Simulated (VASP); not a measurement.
# Pb (Cmcm) in VASP: single point with PBEsol

Aim: the single point of Pb with PBEsol.

Everything below comes from runs of VASP 6.6.1. Logs are shortened: lines on timing, memory, paths and dates and some standing lists are left out, and cuts for length are marked.

## Step 1: The crystal as given

The structure is orthorhombic, space group Cmcm (No. 63). Conventional cell: a = 3.910 Å, b = 5.529 Å, c = 5.529 Å, α = 90.00°, β = 90.00°, γ = 90.00°. Pb (site symmetry m2m) is surrounded by 10 Pb at 3.39 to 3.72 Å.

This isn't the form of Pb at room conditions, which is fcc.

## Step 2: Single point, PBEsol

Contents of INCAR:

```
SYSTEM = Pb
PREC     = Accurate       ! precision mode
ENCUT    = 520            ! plane-wave cutoff, eV
EDIFF    = 1E-6           ! SCF threshold, eV
ISMEAR   = 1              ! smearing method
SIGMA    = 0.15           ! smearing width, eV
LREAL    = .FALSE.        ! projectors in reciprocal space
LASPH    = .TRUE.         ! aspherical terms in the spheres
NELM     = 60             ! most SCF steps
ALGO     = Fast           ! electronic algorithm
ISIF     = 2              ! what is computed and relaxed
LWAVE    = .FALSE.        ! write WAVECAR
LCHARG   = .TRUE.         ! write CHGCAR
GGA      = PS             ! functional
LELF     = .TRUE.         ! ELF
LVHAR    = .TRUE.       
NBANDS   = 21             ! bands
```

Contents of KPOINTS:

```
Automatic mesh
0
G
  12 12 8
  0 0 0
```

Contents of POSCAR:

```
Pb
1.0
   -1.9549175048      1.9549175048      1.9549175048
    1.9549175048     -1.9549175048      1.9549175048
    3.9098350096      3.9098350096      0.0000000000
Pb
2
Direct
    0.0253194698     -0.0253194698      0.0000000000
    0.4746805302      0.5253194698      0.5000000000
```

Potentials or basis: VASP PAW PBE potentials, release 64 (Pb_d).

Launch:

```
cat potpaw_PBE.64/Pb_d/POTCAR > POTCAR
mpirun -np 1 vasp_std > vasp.out
```

OUTCAR:

```text
SYSTEM = Pb
   PREC = Accurate
   ENCUT = 520
   EDIFF = 1E-6
   ISMEAR = 1
   LREAL = .FALSE.
   LASPH = .TRUE.
   NELM = 60
   ISIF = 2
   GGA = PS

 ion  position               nearest neighbor table
   1  0.025  0.975  0.000-   2 3.40   2 3.40   2 3.40   2 3.40   2 3.72   2 3.72   2 4.11   2 4.11

   2  0.475  0.525  0.500-   1 3.40   1 3.40   1 3.40   1 3.40   1 3.72   1 3.72   1 4.11   1 4.11

  LATTYP: Found a base centered orthorhombic cell.
 ALAT       =     3.9098350096
 B/A-ratio  =     1.4142135624
 C/A-ratio  =     1.4142135624

  Lattice vectors:

 A1 = (  -1.9549175048,   1.9549175048,   1.9549175048)
 A2 = (   1.9549175048,  -1.9549175048,   1.9549175048)
 A3 = (   3.9098350096,   3.9098350096,   0.0000000000)

Analysis of symmetry for initial positions (statically):
=====================================================================
 Subroutine PRICEL returns:
 Original cell was already a primitive cell.

 Routine SETGRP: Setting up the symmetry group for a
 base centered orthorhombic supercell.

 Subroutine GETGRP returns: Found  8 space group operations
 (whereof  4 operations were pure point group operations)
 out of a pool of  8 trial point group operations.

The static configuration has the point symmetry C_2v.
 The point group associated with its full space group is D_2h.

Analysis of symmetry for dynamics (positions and initial velocities):
=====================================================================
 Subroutine PRICEL returns:
 Original cell was already a primitive cell.

 Routine SETGRP: Setting up the symmetry group for a
 base centered orthorhombic supercell.

 Subroutine GETGRP returns: Found  8 space group operations
 (whereof  4 operations were pure point group operations)
 out of a pool of  8 trial point group operations.

The dynamic configuration has the point symmetry C_2v.
 The point group associated with its full space group is D_2h.

 Subroutine INISYM returns: Found  8 space group operations
 (whereof  4 operations are pure point group operations),
 and found     1 'primitive' translations

----------------------------------------------------------------------------------------

                                     Primitive cell

  volume of cell :      59.7689

  direct lattice vectors                    reciprocal lattice vectors
    -1.954917505  1.954917505  1.954917505    -0.127882634  0.127882634  0.255765268
     1.954917505 -1.954917505  1.954917505     0.127882634 -0.127882634  0.255765268
     3.909835010  3.909835010  0.000000000     0.127882634  0.127882634  0.000000000

  length of vectors
[... 78 lines left out ...]
   LSORBIT =      F    spin-orbit coupling
   LASPH  =      T    aspherical Exc in radial PAW
   ENCUT  =  520.0 eV  38.22 Ry    6.18 a.u.   6.30  6.30 10.28*2*pi/ulx,y,z
   NELM   =     60;   NELMIN=  2; NELMDL= -5     # of ELM steps
   EDIFF  = 0.1E-05   stopping-criterion for ELM
   LREAL  =      F    real-space projection
   EDIFFG = 0.1E-04   stopping-criterion for IOM
   NSW    =      0    number of steps for IOM
   IBRION =     -1    ionic relax: 0-MD 1-quasi-New 2-CG
   NFREE  =      0    steps in history (QN), initial steepest desc. (CG)
   ISIF   =      2    stress and relaxation
   ISYM   =      2    0-nonsym 1-usesym 2-fastsym
   POTIM  = 0.5000    time-step for ionic-motion
   TEBEG  =    0.0;   TEEND  =   0.0 temperature during run
   PSTRESS=    0.0 pullay stress
   NELECT =      28.0000    total number of electrons
   NUPDOWN=      -1.0000    fix difference up-down
   EMIN   =  10.00;   EMAX   =-10.00  energy-range for DOS
   EFERMI =   0.00;   METHOD = LEGACY
   ISMEAR =     1;   SIGMA  =   0.15  broadening in eV -4-tet -1-fermi 0-gaus
   EFERMI_NEDOS =   21; number of points for ismear=-14 and -15
   IALGO  =     68    algorithm
   IMIX   =      4    mixing-type and parameters
     AMIX     =   0.40;   BMIX     =  1.00
     AMIX_MAG =   1.60;   BMIX_MAG =  1.00
  volume/ion in A,a.u.               =      29.88       201.67
  Fermi-wavevector in a.u.,A,eV,Ry     =   1.271459  2.402709 21.995292  1.616608
  Thomas-Fermi vector in A             =   2.404391
   LORBIT       =      0    0 simple, 1 ext, 2 COOP (PROOUT), +10 PAW based schemes
   GGA     = PS    functional components
   LHFCALC =     F    Hartree Fock is set to
   AEXX    =    0.0000 exact exchange contribution
   IVDW    =     0    specifies the selected vdW correction
   LEPSILON=     F    determine dielectric tensor
   LRPA    =     F    only Hartree local field effects (RPA)
 non-spin polarized calculation
 RMM-DIIS sequential band-by-band and
 Methfessel and Paxton  Order N= 1 SIGMA  =   0.15
  energy-cutoff  :      520.00
  volume of cell :       59.77
 maximum number of plane-waves:      1631
 NGX is ok and might be reduce to    28
   NGX = 13   NGY = 13   NGZ = 21

 number of electron      27.9999999 magnetization

 Free energy of the ion-electron system (eV)
  ---------------------------------------------------
  ext. energy  EPLUGINS =         0.00000000
  ---------------------------------------------------
  free energy    TOTEN  =        -7.91907009 eV

  energy without entropy =       -7.91780792  energy(sigma->0) =       -7.91864937

 E-fermi :   7.2823     XC(G=0): -10.4129

 val. band max:        7.2761433684   @ k =   0.4167   0.3333   0.1250
 cond. band min:       7.2905116659   @ k =   0.4167   0.0833   0.1250
 fundamental gap:      0.0143682976
 Fermi energy:         7.2823242042

 k-point     1 :       0.0000    0.0000    0.0000
  band No.  band energies     occupation
      1      -9.8786      2.00000
      2      -9.7968      2.00000
      3      -9.7945      2.00000
      4      -9.7799      2.00000
      5      -9.7795      2.00000
      6      -9.5599      2.00000
[... 565 lines left out ...]
     20      16.0475      0.00000
     21      17.5858      0.00000

 [... further k-points ...]
[... 5 lines left out ...]
  --------------------------------------------------------------------------------------
  -------------------------------------------------------------------------------------
  Total       -0.0013567     -0.0013567      0.1560801     -0.0045591      0.0000000      0.0000000
  in kB       -0.0363668     -0.0363668      4.1839158     -0.1222113      0.0000000      0.0000000
  external PRESSURE =       1.3703941 kB  Pullay stress =       0.0000000 kB

 VOLUME and BASIS-vectors are now :
 -----------------------------------------------------------------------------
  energy-cutoff  :      520.00
  volume of cell :       59.77
      direct lattice vectors                 reciprocal lattice vectors
    -1.954917505  1.954917505  1.954917505    -0.127882634  0.127882634  0.255765268
     1.954917505 -1.954917505  1.954917505     0.127882634 -0.127882634  0.255765268
     3.909835010  3.909835010  0.000000000     0.127882634  0.127882634  0.000000000

 POSITION                                       TOTAL-FORCE (eV/Angst)
 -----------------------------------------------------------------------------------
      1.85592     -1.85592      1.95492        -0.008052      0.008052      0.000000
      2.05391      1.85592      1.95492         0.008052     -0.008052      0.000000
 -----------------------------------------------------------------------------------
    total drift:                               -0.000000      0.000000      0.000000

  FREE ENERGIE OF THE ION-ELECTRON SYSTEM (eV)
  ---------------------------------------------------
  free  energy   TOTEN  =        -7.9190700875 eV

  energy  without entropy=       -7.9178079213  energy(sigma->0) =       -7.91864937
```

stdout:

```text
POSCAR found type information on POSCAR Pb
 POSCAR found :  1 types and       2 ions
 scaLAPACK will be used
 -----------------------------------------------------------------------------
|                                                                             |
|                                                                             |
|     You enforced a specific xc type in the INCAR file but a different       |
|     I HOPE YOU KNOW WHAT YOU ARE DOING!                                     |
|                                                                             |
 -----------------------------------------------------------------------------

 LDA part: xc-table for (Slater+PW92), standard interpolation
 POSCAR, INCAR and KPOINTS ok, starting setup
 FFT: planning ... GRIDC
 FFT: planning ... GRID_SOFT
 FFT: planning ... GRID
 WAVECAR not read
 entering main loop
```

It took 3.2 min on 1 thread of Intel Xeon Platinum 8488C (Sapphire Rapids), shared host; peak memory 0.33 GiB.

What came out:

```
Free energy            : -7.9191 eV
Pressure               : 0.1 GPa
Largest force          : 0.011 eV/Å
Band gap on the k mesh : none (metal or under the smearing width)
```

Forces in eV/Å, atoms in the order of the input:
```
Pb  -0.008  0.008  0.000
Pb   0.008 -0.008  0.000
```

Caveat: the PAW data sets were made with another functional, which shifts forces and pressure a little. The run has no spin-orbit coupling, so splittings on Pb are missing.
